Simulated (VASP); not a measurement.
# Rb2NaYBr6 (Fm-3m) in VASP: single point with PBEsol

Aim: the single point of Rb2NaYBr6 with PBEsol.

Everything below comes from runs of VASP 6.6.1. Logs are shortened: lines on timing, memory, paths and dates and some standing lists are left out, and cuts for length are marked.

**1. The cell of the first run**

It takes space group Fm-3m (No. 225, cubic). The conventional cell has a = 11.417 Å, b = 11.417 Å, c = 11.417 Å, α = 90.00°, β = 90.00°, γ = 90.00°. Rb (site symmetry -43m) has 12 Br at 4.04 Å and 4 Y at 4.94 Å and 4 Na at 4.94 Å within 5.3 Å. Within 3.8 Å of Na (site symmetry m-3m) lie 6 Br at 2.92 Å. Y (site symmetry m-3m) has 6 Br at 2.79 Å within 3.7 Å. Br (site symmetry 4mm) has 1 Y at 2.79 Å and 1 Na at 2.92 Å within 3.7 Å.

**2. Single point, PBEsol**

INCAR

```
ALGO = Normal ; EDIFF = 1E-7
ENCUT = 520 ; GGA = PS
ISIF = 2 ; ISMEAR = 0
LASPH = T ; LCHARG = F
LREAL = F ; LWAVE = F
NBANDS = 50 ; NELM = 100
PREC = Accurate ; SIGMA = 0.01
```

KPOINTS

```
k-points
0
Gamma
  3 3 3
```

POSCAR

```
Rb2NaYBr6
1.0
    0.0000000000      5.7087300000      5.7087300000
    5.7087300000      0.0000000000      5.7087300000
    5.7087300000      5.7087300000      0.0000000000
Rb Na Y Br
2 1 1 6
Direct
    0.7500000000      0.7500000000      0.7500000000
    0.2500000000      0.2500000000      0.2500000000
    0.5000000000      0.5000000000      0.5000000000
    0.0000000000      0.0000000000      0.0000000000
    0.7553620000      0.2446380000      0.2446380000
    0.2446380000      0.2446380000      0.7553620000
    0.2446380000      0.7553620000      0.7553620000
    0.2446380000      0.7553620000      0.2446380000
    0.7553620000      0.2446380000      0.7553620000
    0.7553620000      0.7553620000      0.2446380000
```

Potentials or basis: VASP PAW PBE potentials, release 64 (Rb_sv, Na_pv, Y_sv, Br).

Run with:

```sh
$ cat potpaw_PBE.64/Rb_sv/POTCAR potpaw_PBE.64/Na_pv/POTCAR potpaw_PBE.64/Y_sv/POTCAR potpaw_PBE.64/Br/POTCAR > POTCAR
$ mpirun -np 1 vasp_std > vasp.out
```

OUTCAR:

```text
EDIFF = 1E-7
   ENCUT = 520
   GGA = PS
   ISIF = 2
   ISMEAR = 0
   LASPH = T
   LREAL = F
   NELM = 100
   PREC = Accurate

 ion  position               nearest neighbor table
   1  0.750  0.750  0.750-   7 4.04   9 4.04   5 4.04   8 4.04   5 4.04   9 4.04   7 4.04   8 4.04
                            10 4.04   6 4.04  10 4.04   6 4.04   4 4.94   4 4.94   4 4.94   4 4.94
   2  0.250  0.250  0.250-   5 4.04   9 4.04   7 4.04   8 4.04   7 4.04   9 4.04   5 4.04   8 4.04
                            10 4.04   6 4.04   6 4.04  10 4.04   4 4.94   4 4.94   4 4.94   4 4.94
   3  0.500  0.500  0.500-
   4  0.000  0.000  0.000-   5 2.79   6 2.79   7 2.79   8 2.79   9 2.79  10 2.79   1 4.94   1 4.94
                             1 4.94   2 4.94   1 4.94   2 4.94   2 4.94   2 4.94
   5  0.755  0.245  0.245-   4 2.79   1 4.04   2 4.04   1 4.04   2 4.04
   6  0.245  0.245  0.755-   4 2.79   1 4.04   2 4.04   1 4.04   2 4.04
   7  0.245  0.755  0.755-   4 2.79   1 4.04   1 4.04   2 4.04   2 4.04
   8  0.245  0.755  0.245-   4 2.79   1 4.04   2 4.04   1 4.04   2 4.04
   9  0.755  0.245  0.755-   4 2.79   1 4.04   1 4.04   2 4.04   2 4.04
  10  0.755  0.755  0.245-   4 2.79   1 4.04   1 4.04   2 4.04   2 4.04

  LATTYP: Found a face centered cubic cell.
 ALAT       =    11.4174600000

  Lattice vectors:

 A1 = (   0.0000000000,   5.7087300000,   5.7087300000)
 A2 = (   5.7087300000,   0.0000000000,   5.7087300000)
 A3 = (   5.7087300000,   5.7087300000,   0.0000000000)

Analysis of symmetry for initial positions (statically):
=====================================================================
 Subroutine PRICEL returns:
 Original cell was already a primitive cell.

 Routine SETGRP: Setting up the symmetry group for a
 face centered cubic supercell.

 Subroutine GETGRP returns: Found 48 space group operations
 (whereof 48 operations were pure point group operations)
 out of a pool of 48 trial point group operations.

The static configuration has the point symmetry O_h .

Analysis of symmetry for dynamics (positions and initial velocities):
=====================================================================
 Subroutine PRICEL returns:
 Original cell was already a primitive cell.

 Routine SETGRP: Setting up the symmetry group for a
 face centered cubic supercell.

 Subroutine GETGRP returns: Found 48 space group operations
 (whereof 48 operations were pure point group operations)
 out of a pool of 48 trial point group operations.

The dynamic configuration has the point symmetry O_h .

 Subroutine INISYM returns: Found 48 space group operations
 (whereof 48 operations are pure point group operations),
 and found     1 'primitive' translations

----------------------------------------------------------------------------------------

                                     Primitive cell

  volume of cell :     372.0904

  direct lattice vectors                    reciprocal lattice vectors
     0.000000000  5.708730000  5.708730000    -0.087585155  0.087585155  0.087585155
     5.708730000  0.000000000  5.708730000     0.087585155 -0.087585155  0.087585155
     5.708730000  5.708730000  0.000000000     0.087585155  0.087585155 -0.087585155

  length of vectors
     8.073363390  8.073363390  8.073363390     0.151701938  0.151701938  0.151701938

  position of ions in fractional coordinates (direct lattice)
     0.750000000  0.750000000  0.750000000
     0.250000000  0.250000000  0.250000000
     0.500000000  0.500000000  0.500000000
     0.000000000  0.000000000  0.000000000
     0.755362000  0.244638000  0.244638000
     0.244638000  0.244638000  0.755362000
     0.244638000  0.755362000  0.755362000
     0.244638000  0.755362000  0.244638000
     0.755362000  0.244638000  0.755362000
     0.755362000  0.755362000  0.244638000

  ion indices of the primitive-cell ions
   primitive index   ion index
                 1           1
                 2           2
                 3           3
                 4           4
                 5           5
                 6           6
                 7           7
                 8           8
                 9           9
                10          10

----------------------------------------------------------------------------------------

 KPOINTS: k-points

Automatic generation of k-mesh.
 Grid dimensions read from file:
 generate k-points for:    3    3    3

 Generating k-lattice:

  Cartesian coordinates                     Fractional coordinates (reciprocal lattice)
    -0.029195052  0.029195052  0.029195052     0.333333333  0.000000000  0.000000000
     0.029195052 -0.029195052  0.029195052     0.000000000  0.333333333  0.000000000
     0.029195052  0.029195052 -0.029195052     0.000000000  0.000000000  0.333333333

  Length of vectors
     0.050567313  0.050567313  0.050567313

  Shift w.r.t. Gamma in fractional coordinates (k-lattice)
     0.000000000  0.000000000  0.000000000

 Subroutine IBZKPT returns following result:
 ===========================================

 Found      4 irreducible k-points:

 Following reciprocal coordinates:
            Coordinates               Weight
  0.000000  0.000000  0.000000      1.000000
  0.333333  0.000000  0.000000      8.000000
  0.333333  0.333333  0.000000      6.000000
 -0.333333  0.333333  0.000000     12.000000
   k-points           NKPTS =      4   k-points in BZ     NKDIM =      4   number of bands    NBANDS=     50
   number of dos      NEDOS =    301   number of ions     NIONS =     10
   total plane-waves  NPLWV = 216000
   dimension x,y,z NGX =    60 NGY =   60 NGZ =   60
   dimension x,y,z NGXF=   120 NGYF=  120 NGZF=  120
   ions per type =               2   1   1   6
   NGX,Y,Z   is equivalent  to a cutoff of  12.36, 12.36, 12.36 a.u.
   NGXF,Y,Z  is equivalent  to a cutoff of  24.71, 24.71, 24.71 a.u.
 SYSTEM =  unknown system
   PREC   = accura    normal or accurate (medium, high low for compatibility)
   ISTART =      0    job   : 0-new  1-cont  2-samecut
   ICHARG =      2    charge: 1-file 2-atom 10-const
   ISPIN  =      1    spin polarized calculation?
   LNONCOLLINEAR =      F non collinear calculations
   LSORBIT =      F    spin-orbit coupling
   LASPH  =      T    aspherical Exc in radial PAW
   ENCUT  =  520.0 eV  38.22 Ry    6.18 a.u.  15.01 15.01 15.01*2*pi/ulx,y,z
   NELM   =    100;   NELMIN=  2; NELMDL= -5     # of ELM steps
   EDIFF  = 0.1E-06   stopping-criterion for ELM
   LREAL  =      F    real-space projection
   EDIFFG = 0.1E-05   stopping-criterion for IOM
   NSW    =      0    number of steps for IOM
   IBRION =     -1    ionic relax: 0-MD 1-quasi-New 2-CG
   NFREE  =      0    steps in history (QN), initial steepest desc. (CG)
   ISIF   =      2    stress and relaxation
   ISYM   =      2    0-nonsym 1-usesym 2-fastsym
   POTIM  = 0.5000    time-step for ionic-motion
   TEBEG  =    0.0;   TEEND  =   0.0 temperature during run
   PSTRESS=    0.0 pullay stress
   NELECT =      78.0000    total number of electrons
   NUPDOWN=      -1.0000    fix difference up-down
   EMIN   =  10.00;   EMAX   =-10.00  energy-range for DOS
   EFERMI =   0.00;   METHOD = LEGACY
   ISMEAR =     0;   SIGMA  =   0.01  broadening in eV -4-tet -1-fermi 0-gaus
   EFERMI_NEDOS =   21; number of points for ismear=-14 and -15
   IALGO  =     38    algorithm
   IMIX   =      4    mixing-type and parameters
     AMIX     =   0.40;   BMIX     =  1.00
     AMIX_MAG =   1.60;   BMIX_MAG =  1.00
  volume/ion in A,a.u.               =      37.21       251.10
  Fermi-wavevector in a.u.,A,eV,Ry     =   0.972501  1.837761 12.867830  0.945759
  Thomas-Fermi vector in A             =   2.102805
   LORBIT       =      0    0 simple, 1 ext, 2 COOP (PROOUT), +10 PAW based schemes
   GGA     = PS    functional components
   LHFCALC =     F    Hartree Fock is set to
   AEXX    =    0.0000 exact exchange contribution
   IVDW    =     0    specifies the selected vdW correction
   LEPSILON=     F    determine dielectric tensor
   LRPA    =     F    only Hartree local field effects (RPA)
 non-spin polarized calculation
 Gauss-broadening in eV      SIGMA  =   0.01
  energy-cutoff  :      520.00
  volume of cell :      372.09
 maximum number of plane-waves:     10053
   NGX = 29   NGY = 29   NGZ = 29

 number of electron      77.9999991 magnetization

 Free energy of the ion-electron system (eV)
  ---------------------------------------------------
  ext. energy  EPLUGINS =         0.00000000
  ---------------------------------------------------
  free energy    TOTEN  =       -39.09327938 eV

  energy without entropy =      -39.09327938  energy(sigma->0) =      -39.09327938

 E-fermi :  -1.0337     XC(G=0):  -7.5669

 val. band max:       -1.1818089356   @ k =   0.0000   0.0000   0.0000
 cond. band min:       2.7807587262   @ k =   0.0000   0.0000   0.0000
 fundamental gap:      3.9625676618
 Fermi energy:        -1.0337177692

 k-point     1 :       0.0000    0.0000    0.0000
  band No.  band energies     occupation
      1     -42.4487      2.00000
      2     -26.4431      2.00000
      3     -26.4424      2.00000
      4     -22.9247      2.00000
      5     -22.9247      2.00000
      6     -22.9247      2.00000
[... 42 lines left out ...]
     49       5.0382      0.00000
     50       5.0382      0.00000

 k-point     2 :       0.3333    0.0000    0.0000
  band No.  band energies     occupation
      1     -42.4487      2.00000
      2     -26.4429      2.00000
      3     -26.4426      2.00000
      4     -22.9247      2.00000
      5     -22.9247      2.00000
      6     -22.9247      2.00000
[... 42 lines left out ...]
     49       5.4301      0.00000
     50       5.5294      0.00000

 k-point     3 :       0.3333    0.3333    0.0000
  band No.  band energies     occupation
      1     -42.4487      2.00000
      2     -26.4429      2.00000
      3     -26.4426      2.00000
      4     -22.9247      2.00000
      5     -22.9247      2.00000
      6     -22.9247      2.00000
[... 42 lines left out ...]
     49       5.7690      0.00000
     50       5.8050      0.00000

 k-point     4 :      -0.3333    0.3333    0.0000
  band No.  band energies     occupation
      1     -42.4487      2.00000
      2     -26.4427      2.00000
      3     -26.4427      2.00000
      4     -22.9247      2.00000
      5     -22.9247      2.00000
      6     -22.9247      2.00000
[... 42 lines left out ...]
     49       6.0862      0.00000
     50       6.3178      0.00000

------------------------ aborting loop because EDIFF is reached ----------------------------------------

  FORCE on cell =-STRESS in cart. coord.  units (eV):
  Direction    XX          YY          ZZ          XY          YZ          ZX
  --------------------------------------------------------------------------------------
  -------------------------------------------------------------------------------------
  Total       -2.8063517     -2.8063517     -2.8063517      0.0000000      0.0000000      0.0000000
  in kB      -12.0838179    -12.0838179    -12.0838179      0.0000000      0.0000000      0.0000000
  external PRESSURE =     -12.0838179 kB  Pullay stress =       0.0000000 kB

 VOLUME and BASIS-vectors are now :
 -----------------------------------------------------------------------------
  energy-cutoff  :      520.00
  volume of cell :      372.09
      direct lattice vectors                 reciprocal lattice vectors
     0.000000000  5.708730000  5.708730000    -0.087585155  0.087585155  0.087585155
     5.708730000  0.000000000  5.708730000     0.087585155 -0.087585155  0.087585155
     5.708730000  5.708730000  0.000000000     0.087585155  0.087585155 -0.087585155

 POSITION                                       TOTAL-FORCE (eV/Angst)
 -----------------------------------------------------------------------------------
      8.56310      8.56310      8.56310         0.000000      0.000000     -0.000000
      2.85437      2.85437      2.85437        -0.000000     -0.000000     -0.000000
      5.70873      5.70873      5.70873         0.000000      0.000000      0.000000
      0.00000      0.00000      0.00000         0.000000     -0.000000     -0.000000
      2.79314      5.70873      5.70873        -0.165343      0.000000      0.000000
      5.70873      5.70873      2.79314         0.000000      0.000000     -0.165343
      8.62432      5.70873      5.70873         0.165343      0.000000      0.000000
      5.70873      2.79314      5.70873         0.000000     -0.165343      0.000000
      5.70873      8.62432      5.70873         0.000000      0.165343      0.000000
      5.70873      5.70873      8.62432         0.000000      0.000000      0.165343
 -----------------------------------------------------------------------------------
    total drift:                                0.000000      0.000000      0.000000

  FREE ENERGIE OF THE ION-ELECTRON SYSTEM (eV)
  ---------------------------------------------------
  free  energy   TOTEN  =       -39.0932793835 eV

  energy  without entropy=      -39.0932793835  energy(sigma->0) =      -39.09327938
```

Wall time 2.4 min (1 thread of AMD EPYC 7R13 (Zen 3), shared host); peak memory 0.51 GiB.

Results:

| Quantity | Value |
| --- | --- |
| Free energy | -39.0933 eV |
| Pressure | -1.2 GPa |
| Largest force | 0.165 eV/Å |
| Band gap on the k mesh | 3.96 eV |

Forces in eV/Å, atoms in the order of the input:
```
Rb   0.000  0.000  0.000
Rb   0.000  0.000  0.000
Na   0.000  0.000  0.000
Y    0.000  0.000  0.000
Br  -0.165  0.000  0.000
Br   0.000  0.000 -0.165
Br   0.165  0.000  0.000
Br   0.000 -0.165  0.000
Br   0.000  0.165  0.000
Br   0.000  0.000  0.165
```

Levels at points of the mesh, in eV from the valence-band top:
```
           k point  band 37  band 38  band 39  band 40  band 41  band 42
(0.00, 0.00, 0.00)     0.00     0.00     0.00     3.96     4.15     4.15
```

Caveat: the PAW data sets were made with another functional, which shifts forces and pressure a little; an odd mesh through Γ misses points on the zone boundary, where band edges can lie.
